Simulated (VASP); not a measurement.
# Sr3SbN (P1) in VASP: further runs

Runs on Sr3SbN. Level: r2SCAN+D3(BJ). Tasks: single point.

Everything below comes from runs of VASP 6.6.1. Logs are shortened: lines on timing, memory, paths and dates and some standing lists are left out, and cuts for length are marked.

## Step 1: The cell of the first run

The typed cell holds 5 atoms: a = 5.195 Å, b = 5.195 Å, c = 5.195 Å, α = 90.00°, β = 90.00°, γ = 90.00°.

## Step 2: Single point, r2SCAN+D3(BJ)

POSCAR reads:

```
Sr3SbN
1.0
    5.1949650000      0.0000000000      0.0000000000
    0.0000000000      5.1949650000      0.0000000000
    0.0000000000      0.0000000000      5.1949650000
Sr Sb N
3 1 1
Direct
   -0.0053797035      0.4938726490      0.5167395595
    0.4916789796     -0.0032595586      0.5159788887
    0.4912124267      0.4936663804      0.0131711519
    0.0161722137      0.0170181086     -0.0084226479
    0.5154829342      0.5167266409      0.4922439301
```

INCAR.step1 reads:

```
  PREC = Accurate
  ENCUT = 520
  ISMEAR = 0
  SIGMA = 0.01
  LREAL = F
  LASPH = T
  NELM = 60
  NBANDS = 28
  GGA = PE
  ALGO = Normal
  EDIFF = 1E-4
  LWAVE = T
  LCHARG = F
```

INCAR.step2 reads:

```
  PREC = Accurate
  ENCUT = 520
  EDIFF = 1E-6
  ISMEAR = 0
  SIGMA = 0.01
  LREAL = F
  LASPH = T
  NELM = 60
  ALGO = Normal
  ISIF = 2
  LWAVE = F
  LCHARG = F
  METAGGA = R2SCAN
  LMIXTAU = T
  IVDW = 12
  VDW_S6 = 1.0
  VDW_S8 = 0.78981345
  VDW_A1 = 0.49484001
  VDW_A2 = 5.73083694
  NBANDS = 28
  ISTART = 1
```

KPOINTS reads:

```
regular mesh
0
Gamma
  2 2 2
```

Potentials or basis: VASP PAW PBE potentials, release 64 (Sr_sv, Sb, N).

The run is started by

```console
$ cat potpaw_PBE.64/Sr_sv/POTCAR potpaw_PBE.64/Sb/POTCAR potpaw_PBE.64/N/POTCAR > POTCAR
$ cp INCAR.step1 INCAR
$ mpirun -np 1 vasp_std > vasp.out
$ cp INCAR.step2 INCAR
$ mpirun -np 1 vasp_std > vasp.out
```

OUTCAR:

```text
PREC = Accurate
   ENCUT = 520
   EDIFF = 1E-6
   ISMEAR = 0
   LREAL = F
   LASPH = T
   NELM = 60
   ISIF = 2
   METAGGA = R2SCAN
   IVDW = 12
   ISTART = 1
 IVDW          = 12

 ion  position               nearest neighbor table
   1  0.995  0.494  0.517-   5 2.50   5 2.71   4 3.50   3 3.65   2 3.65   4 3.67   3 3.67   2 3.67
                             2 3.67   3 3.67   4 3.69   2 3.69   3 3.70   4 3.85
   2  0.492  0.997  0.516-   5 2.50   5 2.71   4 3.50   3 3.65   1 3.65   3 3.67   1 3.67   1 3.67
                             3 3.67   4 3.68   4 3.68   1 3.69   3 3.70   4 3.85
   3  0.491  0.494  0.013-   5 2.49   5 2.71   4 3.50   1 3.65   2 3.65   2 3.67   1 3.67   4 3.67
                             1 3.67   2 3.67   4 3.69   2 3.70   1 3.70   4 3.85
   4  0.016  0.017  0.992-   2 3.50   3 3.50   1 3.50   1 3.67   3 3.67   2 3.68   2 3.68   3 3.69
                             1 3.69   1 3.85   3 3.85   2 3.85
   5  0.515  0.517  0.492-   3 2.49   1 2.50   2 2.50   2 2.71   1 2.71   3 2.71

  LATTYP: Found a simple cubic cell.
 ALAT       =     5.1949650000

  Lattice vectors:

 A1 = (   5.1949650000,   0.0000000000,   0.0000000000)
 A2 = (   0.0000000000,   5.1949650000,   0.0000000000)
 A3 = (   0.0000000000,   0.0000000000,   5.1949650000)

Analysis of symmetry for initial positions (statically):
=====================================================================
 Subroutine PRICEL returns:
 Original cell was already a primitive cell.

 Routine SETGRP: Setting up the symmetry group for a
 simple cubic supercell.

 Subroutine GETGRP returns: Found  1 space group operations
 (whereof  1 operations were pure point group operations)
 out of a pool of 48 trial point group operations.

The static configuration has the point symmetry C_1 .

Analysis of symmetry for dynamics (positions and initial velocities):
=====================================================================
 Subroutine PRICEL returns:
 Original cell was already a primitive cell.

 Routine SETGRP: Setting up the symmetry group for a
 simple cubic supercell.

 Subroutine GETGRP returns: Found  1 space group operations
 (whereof  1 operations were pure point group operations)
 out of a pool of 48 trial point group operations.

The dynamic configuration has the point symmetry C_1 .

 Subroutine INISYM returns: Found  1 space group operations
 (whereof  1 operations are pure point group operations),
 and found     1 'primitive' translations

----------------------------------------------------------------------------------------

                                     Primitive cell

  volume of cell :     140.2000

  direct lattice vectors                    reciprocal lattice vectors
     5.194965000  0.000000000  0.000000000     0.192494078  0.000000000  0.000000000
     0.000000000  5.194965000  0.000000000     0.000000000  0.192494078  0.000000000
     0.000000000  0.000000000  5.194965000     0.000000000  0.000000000  0.192494078

  length of vectors
     5.194965000  5.194965000  5.194965000     0.192494078  0.192494078  0.192494078

  position of ions in fractional coordinates (direct lattice)
     0.994620297  0.493872649  0.516739560
     0.491678980  0.996740441  0.515978889
     0.491212427  0.493666380  0.013171152
     0.016172214  0.017018109  0.991577352
     0.515482934  0.516726641  0.492243930

  ion indices of the primitive-cell ions
   primitive index   ion index
                 1           1
                 2           2
                 3           3
                 4           4
                 5           5

----------------------------------------------------------------------------------------

 KPOINTS: regular mesh

Automatic generation of k-mesh.
 Grid dimensions read from file:
 generate k-points for:    2    2    2

 Generating k-lattice:

  Cartesian coordinates                     Fractional coordinates (reciprocal lattice)
     0.096247039  0.000000000  0.000000000     0.500000000  0.000000000  0.000000000
     0.000000000  0.096247039  0.000000000     0.000000000  0.500000000  0.000000000
     0.000000000  0.000000000  0.096247039     0.000000000  0.000000000  0.500000000

  Length of vectors
     0.096247039  0.096247039  0.096247039

  Shift w.r.t. Gamma in fractional coordinates (k-lattice)
     0.000000000  0.000000000  0.000000000

 Subroutine IBZKPT returns following result:
 ===========================================

 Found      8 irreducible k-points:

 Following reciprocal coordinates:
            Coordinates               Weight
  0.000000  0.000000  0.000000      1.000000
  0.500000  0.000000  0.000000      1.000000
  0.000000  0.500000  0.000000      1.000000
  0.000000  0.000000  0.500000      1.000000
  0.500000  0.500000  0.000000      1.000000
  0.000000  0.500000  0.500000      1.000000
  0.500000  0.000000  0.500000      1.000000
  0.500000  0.500000  0.500000      1.000000
   k-points           NKPTS =      8   k-points in BZ     NKDIM =      8   number of bands    NBANDS=     28
   number of dos      NEDOS =    301   number of ions     NIONS =      5
   total plane-waves  NPLWV =  64000
   dimension x,y,z NGX =    40 NGY =   40 NGZ =   40
   dimension x,y,z NGXF=    80 NGYF=   80 NGZF=   80
   ions per type =               3   1   1
   NGX,Y,Z   is equivalent  to a cutoff of  12.80, 12.80, 12.80 a.u.
   NGXF,Y,Z  is equivalent  to a cutoff of  25.60, 25.60, 25.60 a.u.
 SYSTEM =  unknown system
   PREC   = accura    normal or accurate (medium, high low for compatibility)
   ISTART =      1    job   : 0-new  1-cont  2-samecut
   ICHARG =      0    charge: 1-file 2-atom 10-const
   ISPIN  =      1    spin polarized calculation?
   LNONCOLLINEAR =      F non collinear calculations
   LSORBIT =      F    spin-orbit coupling
   LASPH  =      T    aspherical Exc in radial PAW
   ENCUT  =  520.0 eV  38.22 Ry    6.18 a.u.   9.66  9.66  9.66*2*pi/ulx,y,z
   NELM   =     60;   NELMIN=  2; NELMDL=  0     # of ELM steps
   EDIFF  = 0.1E-05   stopping-criterion for ELM
   LREAL  =      F    real-space projection
   EDIFFG = 0.1E-04   stopping-criterion for IOM
   NSW    =      0    number of steps for IOM
   IBRION =     -1    ionic relax: 0-MD 1-quasi-New 2-CG
   NFREE  =      0    steps in history (QN), initial steepest desc. (CG)
   ISIF   =      2    stress and relaxation
   ISYM   =      2    0-nonsym 1-usesym 2-fastsym
   POTIM  = 0.5000    time-step for ionic-motion
   TEBEG  =    0.0;   TEEND  =   0.0 temperature during run
   PSTRESS=    0.0 pullay stress
   NELECT =      40.0000    total number of electrons
   NUPDOWN=      -1.0000    fix difference up-down
   EMIN   =  10.00;   EMAX   =-10.00  energy-range for DOS
   EFERMI =   0.00;   METHOD = LEGACY
   ISMEAR =     0;   SIGMA  =   0.01  broadening in eV -4-tet -1-fermi 0-gaus
   EFERMI_NEDOS =   21; number of points for ismear=-14 and -15
   IALGO  =     38    algorithm
   IMIX   =      4    mixing-type and parameters
     AMIX     =   0.40;   BMIX     =  1.00
     AMIX_MAG =   1.60;   BMIX_MAG =  1.00
  volume/ion in A,a.u.               =      28.04       189.22
  Fermi-wavevector in a.u.,A,eV,Ry     =   1.077736  2.036625 15.803356  1.161514
  Thomas-Fermi vector in A             =   2.213655
   LORBIT       =      0    0 simple, 1 ext, 2 COOP (PROOUT), +10 PAW based schemes
   METAGGA = R2SCAN    functional components
   LHFCALC =     F    Hartree Fock is set to
   AEXX    =    0.0000 exact exchange contribution
   IVDW    =    12    specifies the selected vdW correction
   LEPSILON=     F    determine dielectric tensor
   LRPA    =     F    only Hartree local field effects (RPA)
 non-spin polarized calculation
 Gauss-broadening in eV      SIGMA  =   0.01
  energy-cutoff  :      520.00
  volume of cell :      140.20
 maximum number of plane-waves:      3840
 NGX is ok and might be reduce to    40
   NGX = 19   NGY = 19   NGZ = 19

 number of electron      40.0000000 magnetization

 Free energy of the ion-electron system (eV)
  ---------------------------------------------------
  ext. energy  EPLUGINS =         0.00000000
  ---------------------------------------------------
  free energy    TOTEN  =       -85.22355997 eV

  energy without entropy =      -85.22355997  energy(sigma->0) =      -85.22355997

 E-fermi :   3.5686     XC(G=0):  -9.5069

 val. band max:        3.5138933335   @ k =   0.0000   0.0000   0.0000
 cond. band min:       4.2682604111   @ k =   0.0000   0.0000   0.0000
 fundamental gap:      0.7543670776
 Fermi energy:         3.5685793957

 k-point     1 :       0.0000    0.0000    0.0000
  band No.  band energies     occupation
      1     -32.8600      2.00000
      2     -32.7559      2.00000
      3     -32.7540      2.00000
      4     -14.5815      2.00000
      5     -14.5761      2.00000
      6     -14.5755      2.00000
[... 20 lines left out ...]
     27       8.4863      0.00000
     28       8.5013      0.00000

 k-point     2 :       0.5000    0.0000    0.0000
  band No.  band energies     occupation
      1     -32.8254      2.00000
      2     -32.7886      2.00000
      3     -32.7551      2.00000
      4     -14.4719      2.00000
      5     -14.4648      2.00000
      6     -14.4591      2.00000
[... 20 lines left out ...]
     27       8.0292      0.00000
     28       8.4179      0.00000

 k-point     3 :       0.0000    0.5000    0.0000
  band No.  band energies     occupation
      1     -32.8240      2.00000
      2     -32.7913      2.00000
      3     -32.7537      2.00000
      4     -14.4715      2.00000
      5     -14.4638      2.00000
      6     -14.4578      2.00000
[... 20 lines left out ...]
     27       8.0308      0.00000
     28       8.4041      0.00000

 k-point     4 :       0.0000    0.0000    0.5000
  band No.  band energies     occupation
      1     -32.8255      2.00000
      2     -32.7883      2.00000
      3     -32.7552      2.00000
      4     -14.4719      2.00000
      5     -14.4649      2.00000
      6     -14.4592      2.00000
[... 82 lines left out ...]
     27       8.2029      0.00000
     28       8.4260      0.00000

 k-point     7 :       0.5000    0.0000    0.5000
  band No.  band energies     occupation
      1     -32.7918      2.00000
      2     -32.7881      2.00000
      3     -32.7878      2.00000
      4     -14.6296      2.00000
      5     -14.6188      2.00000
      6     -14.3954      2.00000
[... 20 lines left out ...]
     27       8.1992      0.00000
     28       8.4541      0.00000

 k-point     8 :       0.5000    0.5000    0.5000
  band No.  band energies     occupation
      1     -32.7906      2.00000
      2     -32.7879      2.00000
      3     -32.7874      2.00000
      4     -14.9578      2.00000
      5     -14.6212      2.00000
      6     -14.6205      2.00000
[... 20 lines left out ...]
     27       7.4870      0.00000
     28       8.9519      0.00000

------------------------ aborting loop because EDIFF is reached ----------------------------------------

 Edisp (eV)   -0.72410

 E8    (eV) :    -0.2993

  FORCE on cell =-STRESS in cart. coord.  units (eV):
  Direction    XX          YY          ZZ          XY          YZ          ZX
  --------------------------------------------------------------------------------------
  -------------------------------------------------------------------------------------
  Total       0.05315     0.02005     0.05577     0.24631    -0.24649    -0.25713
  in kB       0.60742     0.22917     0.63736     2.81481    -2.81685    -2.93842
  external pressure =        0.49 kB  Pullay stress =        0.00 kB

 VOLUME and BASIS-vectors are now :
 -----------------------------------------------------------------------------
  energy-cutoff  :      520.00
  volume of cell :      140.20
      direct lattice vectors                 reciprocal lattice vectors
     5.194965000  0.000000000  0.000000000     0.192494078  0.000000000  0.000000000
     0.000000000  5.194965000  0.000000000     0.000000000  0.192494078  0.000000000
     0.000000000  0.000000000  5.194965000     0.000000000  0.000000000  0.192494078

 POSITION                                       TOTAL-FORCE (eV/Angst)
 -----------------------------------------------------------------------------------
      5.16702      2.56565      2.68444         0.012670     -0.007221      0.007248
      2.55426      5.17803      2.68049        -0.007566      0.012155      0.008931
      2.55183      2.56458      0.06842        -0.006975     -0.006600     -0.014523
      0.08401      0.08841      5.15121         0.002464      0.002594     -0.001742
      2.67792      2.68438      2.55719        -0.000592     -0.000927      0.000085
 -----------------------------------------------------------------------------------
    total drift:                               -0.002434     -0.000975     -0.002220

  FREE ENERGIE OF THE ION-ELECTRON SYSTEM (eV)
  ---------------------------------------------------
  free  energy   TOTEN  =       -85.9476647391 eV

  energy  without entropy=      -85.9476647391  energy(sigma->0) =      -85.94766474
```

Run time: 1.9 min. Hardware: 1 thread of AMD EPYC 7R43 (Zen 3), shared host; peak memory 0.23 GiB.

Results:

| Item | Value |
| --- | --- |
| Free energy | -85.9477 eV |
| Pressure | 0.0 GPa |
| Largest force | 0.017 eV/Å |
| Band gap on the k mesh | 0.75 eV |
| Dispersion energy per atom | -0.145 eV |

Forces on the atoms (eV/Å):
```
Sr   0.013 -0.007  0.007
Sr  -0.008  0.012  0.009
Sr  -0.007 -0.007 -0.015
Sb   0.002  0.003 -0.002
N   -0.001 -0.001  0.000
```

Caveat: the k points lie up to 0.60 Å⁻¹ apart; semilocal functionals underestimate gaps, and a narrow one can read as zero; the PAW data sets were made with another functional, which shifts forces and pressure a little; spin-orbit coupling is left out, which moves the levels of the heavy elements.

[end of part 1 of 2]
